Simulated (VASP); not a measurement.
# ScHg (R3m) in VASP: further runs

Runs on ScHg. Level: PBEsol. Tasks: single point.

Program: VASP 6.6.1. These are calculated values, not measurements. Logs are shortened: lines on timing, memory, paths and dates and some standing lists are left out, and cuts for length are marked.

## (1) The cell of the first run

Symmetry: R3m, No. 160, trigonal system. Conventional cell: a = 4.921 Å, b = 4.921 Å, c = 6.028 Å, α = 90.00°, β = 90.00°, γ = 120.00°. Within 2.3 Å of Sc (site symmetry 3m) lie 1 Hg at 1.75 Å. Hg (site symmetry 3m) has 1 Sc at 1.75 Å within 2.3 Å.

## (2) Single point, PBEsol (shortest bond scaled by 0.58)

INCAR

```
SYSTEM = ScHg
  ALGO = Normal
  EDIFF = 1E-7
  ENCUT = 520
  GGA = PS
  ISIF = 2
  ISMEAR = -1
  LASPH = .TRUE.
  LCHARG = .FALSE.
  LREAL = .FALSE.
  LWAVE = .FALSE.
  NBANDS = 18
  NELM = 100
  PREC = Accurate
  SIGMA = 0.05
```

KPOINTS

```
k-points
0
G
  9 9 9
  0 0 0
```

POSCAR

```
ScHg
1.0
    3.4800000000      0.0000000000      0.0000000000
    0.0000000000      3.4800000000      0.0000000000
    0.0000000000      0.0000000000      3.4800000000
Sc Hg
1 1
Direct
    0.3950000000      0.3950000000      0.3950000000
    0.1050000000      0.1050000000      0.1050000000
```

Potentials or basis: VASP PAW PBE potentials, release 64 (Sc_sv, Hg).

Command:

```sh
cat potpaw_PBE.64/Sc_sv/POTCAR potpaw_PBE.64/Hg/POTCAR > POTCAR
mpirun -np 1 vasp_std > vasp.out
```

OUTCAR:

```text
SYSTEM = ScHg
   EDIFF = 1E-7
   ENCUT = 520
   GGA = PS
   ISIF = 2
   ISMEAR = -1
   LASPH = .TRUE.
   LREAL = .FALSE.
   NELM = 100
   PREC = Accurate

 ion  position               nearest neighbor table
   1  0.395  0.395  0.395-   2 1.75   2 2.85   2 2.85   2 2.85   2 3.64   2 3.64   2 3.64
   2  0.105  0.105  0.105-   1 1.75   1 2.85   1 2.85   1 2.85   1 3.64   1 3.64   1 3.64

 -----------------------------------------------------------------------------
|                                                                             |
|           W    W    AA    RRRRR   N    N  II  N    N   GGGG   !!!           |
|           W    W   A  A   R    R  NN   N  II  NN   N  G    G  !!!           |
|           W    W  A    A  R    R  N N  N  II  N N  N  G       !!!           |
|           W WW W  AAAAAA  RRRRR   N  N N  II  N  N N  G  GGG   !            |
|           WW  WW  A    A  R   R   N   NN  II  N   NN  G    G                |
|           W    W  A    A  R    R  N    N  II  N    N   GGGG   !!!           |
|                                                                             |
|     The distance between some ions is very small. Please check the          |
|     nearest-neighbor list in the OUTCAR file.                               |
|     I HOPE YOU KNOW WHAT YOU ARE DOING!                                     |
|                                                                             |
 -----------------------------------------------------------------------------

  LATTYP: Found a simple cubic cell.
 ALAT       =     3.4800000000

  Lattice vectors:

 A1 = (   3.4800000000,   0.0000000000,   0.0000000000)
 A2 = (   0.0000000000,   3.4800000000,   0.0000000000)
 A3 = (   0.0000000000,   0.0000000000,   3.4800000000)

Analysis of symmetry for initial positions (statically):
=====================================================================
 Subroutine PRICEL returns:
 Original cell was already a primitive cell.

 Routine SETGRP: Setting up the symmetry group for a
 simple cubic supercell.

 Subroutine GETGRP returns: Found  6 space group operations
 (whereof  6 operations were pure point group operations)
 out of a pool of 48 trial point group operations.

The static configuration has the point symmetry C_3v.

Analysis of symmetry for dynamics (positions and initial velocities):
=====================================================================
 Subroutine PRICEL returns:
 Original cell was already a primitive cell.

 Routine SETGRP: Setting up the symmetry group for a
 simple cubic supercell.

 Subroutine GETGRP returns: Found  6 space group operations
 (whereof  6 operations were pure point group operations)
 out of a pool of 48 trial point group operations.

The dynamic configuration has the point symmetry C_3v.

 Subroutine INISYM returns: Found  6 space group operations
 (whereof  6 operations are pure point group operations),
 and found     1 'primitive' translations

----------------------------------------------------------------------------------------

                                     Primitive cell

  volume of cell :      42.1442

  direct lattice vectors                    reciprocal lattice vectors
     3.480000000  0.000000000  0.000000000     0.287356322  0.000000000  0.000000000
     0.000000000  3.480000000  0.000000000     0.000000000  0.287356322  0.000000000
     0.000000000  0.000000000  3.480000000     0.000000000  0.000000000  0.287356322

  length of vectors
     3.480000000  3.480000000  3.480000000     0.287356322  0.287356322  0.287356322

  position of ions in fractional coordinates (direct lattice)
     0.395000000  0.395000000  0.395000000
     0.105000000  0.105000000  0.105000000

  ion indices of the primitive-cell ions
   primitive index   ion index
                 1           1
                 2           2

----------------------------------------------------------------------------------------

 KPOINTS: k-points

Automatic generation of k-mesh.
 Grid dimensions read from file:
 generate k-points for:    9    9    9

 Generating k-lattice:

  Cartesian coordinates                     Fractional coordinates (reciprocal lattice)
     0.031928480  0.000000000  0.000000000     0.111111111  0.000000000  0.000000000
     0.000000000  0.031928480  0.000000000     0.000000000  0.111111111  0.000000000
     0.000000000  0.000000000  0.031928480     0.000000000  0.000000000  0.111111111

  Length of vectors
     0.031928480  0.031928480  0.031928480

  Shift w.r.t. Gamma in fractional coordinates (k-lattice)
     0.000000000  0.000000000  0.000000000

 Subroutine IBZKPT returns following result:
 ===========================================

 Found     85 irreducible k-points:

 Following reciprocal coordinates:
            Coordinates               Weight
  0.000000  0.000000  0.000000      1.000000
  0.111111  0.000000  0.000000      6.000000
  0.222222  0.000000  0.000000      6.000000
  0.333333  0.000000  0.000000      6.000000
  0.444444  0.000000  0.000000      6.000000
  0.111111  0.111111  0.000000      6.000000
[... 16 lines left out ...]
 -0.333333  0.444444  0.000000     12.000000
  0.444444  0.444444  0.000000      6.000000
 [... further k-points ...]
   k-points           NKPTS =     85   k-points in BZ     NKDIM =     85   number of bands    NBANDS=     18
   number of dos      NEDOS =    301   number of ions     NIONS =      2
   total plane-waves  NPLWV =  21952
   dimension x,y,z NGX =    28 NGY =   28 NGZ =   28
   dimension x,y,z NGXF=    56 NGYF=   56 NGZF=   56
   ions per type =               1   1
   NGX,Y,Z   is equivalent  to a cutoff of  13.38, 13.38, 13.38 a.u.
   NGXF,Y,Z  is equivalent  to a cutoff of  26.75, 26.75, 26.75 a.u.
 SYSTEM =  ScHg
   PREC   = accura    normal or accurate (medium, high low for compatibility)
   ISTART =      0    job   : 0-new  1-cont  2-samecut
   ICHARG =      2    charge: 1-file 2-atom 10-const
   ISPIN  =      1    spin polarized calculation?
   LNONCOLLINEAR =      F non collinear calculations
   LSORBIT =      F    spin-orbit coupling
   LASPH  =      T    aspherical Exc in radial PAW
   ENCUT  =  520.0 eV  38.22 Ry    6.18 a.u.   6.47  6.47  6.47*2*pi/ulx,y,z
   NELM   =    100;   NELMIN=  2; NELMDL= -5     # of ELM steps
   EDIFF  = 0.1E-06   stopping-criterion for ELM
   LREAL  =      F    real-space projection
   EDIFFG = 0.1E-05   stopping-criterion for IOM
   NSW    =      0    number of steps for IOM
   IBRION =     -1    ionic relax: 0-MD 1-quasi-New 2-CG
   NFREE  =      0    steps in history (QN), initial steepest desc. (CG)
   ISIF   =      2    stress and relaxation
   ISYM   =      2    0-nonsym 1-usesym 2-fastsym
   POTIM  = 0.5000    time-step for ionic-motion
   TEBEG  =    0.0;   TEEND  =   0.0 temperature during run
   PSTRESS=    0.0 pullay stress
   NELECT =      23.0000    total number of electrons
   NUPDOWN=      -1.0000    fix difference up-down
   EMIN   =  10.00;   EMAX   =-10.00  energy-range for DOS
   EFERMI =   0.00;   METHOD = LEGACY
   ISMEAR =    -1;   SIGMA  =   0.05  broadening in eV -4-tet -1-fermi 0-gaus
   EFERMI_NEDOS =   21; number of points for ismear=-14 and -15
   IALGO  =     38    algorithm
   IMIX   =      4    mixing-type and parameters
     AMIX     =   0.40;   BMIX     =  1.00
     AMIX_MAG =   1.60;   BMIX_MAG =  1.00
  volume/ion in A,a.u.               =      21.07       142.20
  Fermi-wavevector in a.u.,A,eV,Ry     =   1.337842  2.528155 24.352000  1.789822
  Thomas-Fermi vector in A             =   2.466359
   LORBIT       =      0    0 simple, 1 ext, 2 COOP (PROOUT), +10 PAW based schemes
   GGA     = PS    functional components
   LHFCALC =     F    Hartree Fock is set to
   AEXX    =    0.0000 exact exchange contribution
   IVDW    =     0    specifies the selected vdW correction
   LEPSILON=     F    determine dielectric tensor
   LRPA    =     F    only Hartree local field effects (RPA)
 non-spin polarized calculation
  energy-cutoff  :      520.00
  volume of cell :       42.14
 maximum number of plane-waves:      1149
 NGX is ok and might be reduce to    28
   NGX = 13   NGY = 13   NGZ = 13

 number of electron      22.9999998 magnetization

 Free energy of the ion-electron system (eV)
  ---------------------------------------------------
  ext. energy  EPLUGINS =         0.00000000
  ---------------------------------------------------
  free energy    TOTEN  =         2.21547088 eV

  energy without entropy =        2.22817302  energy(sigma->0) =        2.22182195

 E-fermi :   4.1754     XC(G=0): -10.8766

 val. band max:        4.1674055079   @ k =  -0.2222   0.3333   0.2222
 cond. band min:       4.2390850995   @ k =  -0.1111   0.2222   0.3333
 fundamental gap:      0.0716795916
 Fermi energy:         4.1754144879

 k-point     1 :       0.0000    0.0000    0.0000
  band No.  band energies     occupation
      1     -45.5293      2.00000
      2     -25.4168      2.00000
      3     -24.0122      2.00000
      4     -24.0122      2.00000
      5      -6.2678      2.00000
      6      -6.2678      2.00000
[... 10 lines left out ...]
     17      12.9039      0.00000
     18      12.9050      0.00000

 k-point     2 :       0.1111    0.0000    0.0000
  band No.  band energies     occupation
      1     -45.5282      2.00000
      2     -25.4201      2.00000
      3     -24.0205      2.00000
      4     -24.0104      2.00000
      5      -6.2850      2.00000
      6      -6.2267      2.00000
[... 10 lines left out ...]
     17      12.3889      0.00000
     18      12.9360      0.00000

 k-point     3 :       0.2222    0.0000    0.0000
  band No.  band energies     occupation
      1     -45.5252      2.00000
      2     -25.4287      2.00000
      3     -24.0410      2.00000
      4     -24.0058      2.00000
      5      -6.3289      2.00000
      6      -6.1109      2.00000
[... 412 lines left out ...]
 k-point    23 :      -0.3333    0.4444    0.0000
  band No.  band energies     occupation
      1     -45.5129      2.00000
      2     -25.4570      2.00000
      3     -24.0913      2.00000
      4     -24.0254      2.00000
      5      -6.2161      2.00000
      6      -5.7741      2.00000
[... 10 lines left out ...]
     17       9.5919      0.00000
     18      10.8032      0.00000

 k-point    24 :       0.4444    0.4444    0.0000
  band No.  band energies     occupation
      1     -45.5109      2.00000
      2     -25.4622      2.00000
      3     -24.0985      2.00000
      4     -24.0285      2.00000
      5      -6.2010      2.00000
      6      -5.6713      2.00000
[... 10 lines left out ...]
     17       9.1463      0.00000
     18       9.8994      0.00000

 [... further k-points ...]

------------------------ aborting loop because EDIFF is reached ----------------------------------------

  FORCE on cell =-STRESS in cart. coord.  units (eV):
  Direction    XX          YY          ZZ          XY          YZ          ZX
  --------------------------------------------------------------------------------------
  -------------------------------------------------------------------------------------
  Total       22.7631327     22.7631327     22.7631327     21.8422889     21.8422889     21.8422889
  in kB      865.3760667    865.3760667    865.3760667    830.3687501    830.3687501    830.3687501
  external PRESSURE =     865.3760667 kB  Pullay stress =       0.0000000 kB

 VOLUME and BASIS-vectors are now :
 -----------------------------------------------------------------------------
  energy-cutoff  :      520.00
  volume of cell :       42.14
      direct lattice vectors                 reciprocal lattice vectors
     3.480000000  0.000000000  0.000000000     0.287356322  0.000000000  0.000000000
     0.000000000  3.480000000  0.000000000     0.000000000  0.287356322  0.000000000
     0.000000000  0.000000000  3.480000000     0.000000000  0.000000000  0.287356322

 POSITION                                       TOTAL-FORCE (eV/Angst)
 -----------------------------------------------------------------------------------
      1.37460      1.37460      1.37460        22.404460     22.404460     22.404460
      0.36540      0.36540      0.36540       -22.404460    -22.404460    -22.404460
 -----------------------------------------------------------------------------------
    total drift:                               -0.000273     -0.000273     -0.000273

  FREE ENERGIE OF THE ION-ELECTRON SYSTEM (eV)
  ---------------------------------------------------
  free  energy   TOTEN  =         2.2154708785 eV

  energy  without entropy=        2.2281730222  energy(sigma->0) =        2.22182195
```

Wall time 49 s (1 thread of Intel Xeon Platinum 8488C (Sapphire Rapids), shared host); peak memory 0.21 GiB.

What came out:

```
Free energy            : 2.2155 eV
Pressure               : 86.5 GPa
Largest force          : 38.806 eV/Å
Band gap on the k mesh : zero (an odd number of electrons rules out a gap without spin polarisation)
```

Forces in eV/Å, atoms in the order of the input:
```
Sc   22.404  22.404  22.404
Hg  -22.404 -22.404 -22.404
```

Caveat: the cell differs from its parent crystal (shortest bond scaled by 0.58); atoms lie so close that the PAW spheres overlap strongly, which falsifies energies and pressures; the cell stands under pressure; the PAW data sets were made with another functional, which shifts forces and pressure a little; spin-orbit coupling is left out, which moves the levels of the heavy elements.

## (3) Single point, PBEsol (shortest bond scaled by 0.58)

INCAR

```
  PREC = Accurate
  ENCUT = 520
  EDIFF = 1E-6
  ISMEAR = -1
  SIGMA = 0.05
  LREAL = False
  LASPH = True
  NELM = 60
  ALGO = Normal
  ISIF = 2
  LWAVE = False
  LCHARG = True
  GGA = PS
  LELF = True
  LVHAR = True
  NBANDS = 18
```

KPOINTS

```
Automatic mesh
0
Gamma
  9 9 9
```

POSCAR is that of step 2.

Potentials or basis: VASP PAW PBE potentials, release 64 (Sc_sv, Hg).

Command:

```sh
cat potpaw_PBE.64/Sc_sv/POTCAR potpaw_PBE.64/Hg/POTCAR > POTCAR
mpirun -np 1 vasp_std > vasp.out
```

Wall time 51 s (1 thread of Intel Xeon Platinum 8488C (Sapphire Rapids), shared host); peak memory 0.2 GiB.

The run converged. Its results:

* Free energy: 2.2155 eV
* Pressure: 86.5 GPa
* Largest force: 38.806 eV/Å
* Band gap on the k mesh: zero (an odd number of electrons rules out a gap without spin polarisation)

Forces on the atoms (eV/Å):
```
Sc   22.404  22.404  22.404
Hg  -22.404 -22.404 -22.404
```

Stress tensor (GPa, compression positive):
```
86.51 83.04 83.04
83.04 86.51 83.04
83.04 83.04 86.51
```

Levels at points of the mesh, in eV from the Fermi level:
```csv
k point,band 10,band 11,band 12,band 13,band 14,band 15
"(0.00, 0.00, 0.00)",-7.45,-0.23,-0.23,3.08,3.08,3.57
```

Caveat: the cell differs from its parent crystal (shortest bond scaled by 0.58); atoms lie so close that the PAW spheres overlap strongly, which falsifies energies and pressures; the cell stands under pressure; the PAW data sets were made with another functional, which shifts forces and pressure a little; spin-orbit coupling is left out, which moves the levels of the heavy elements.
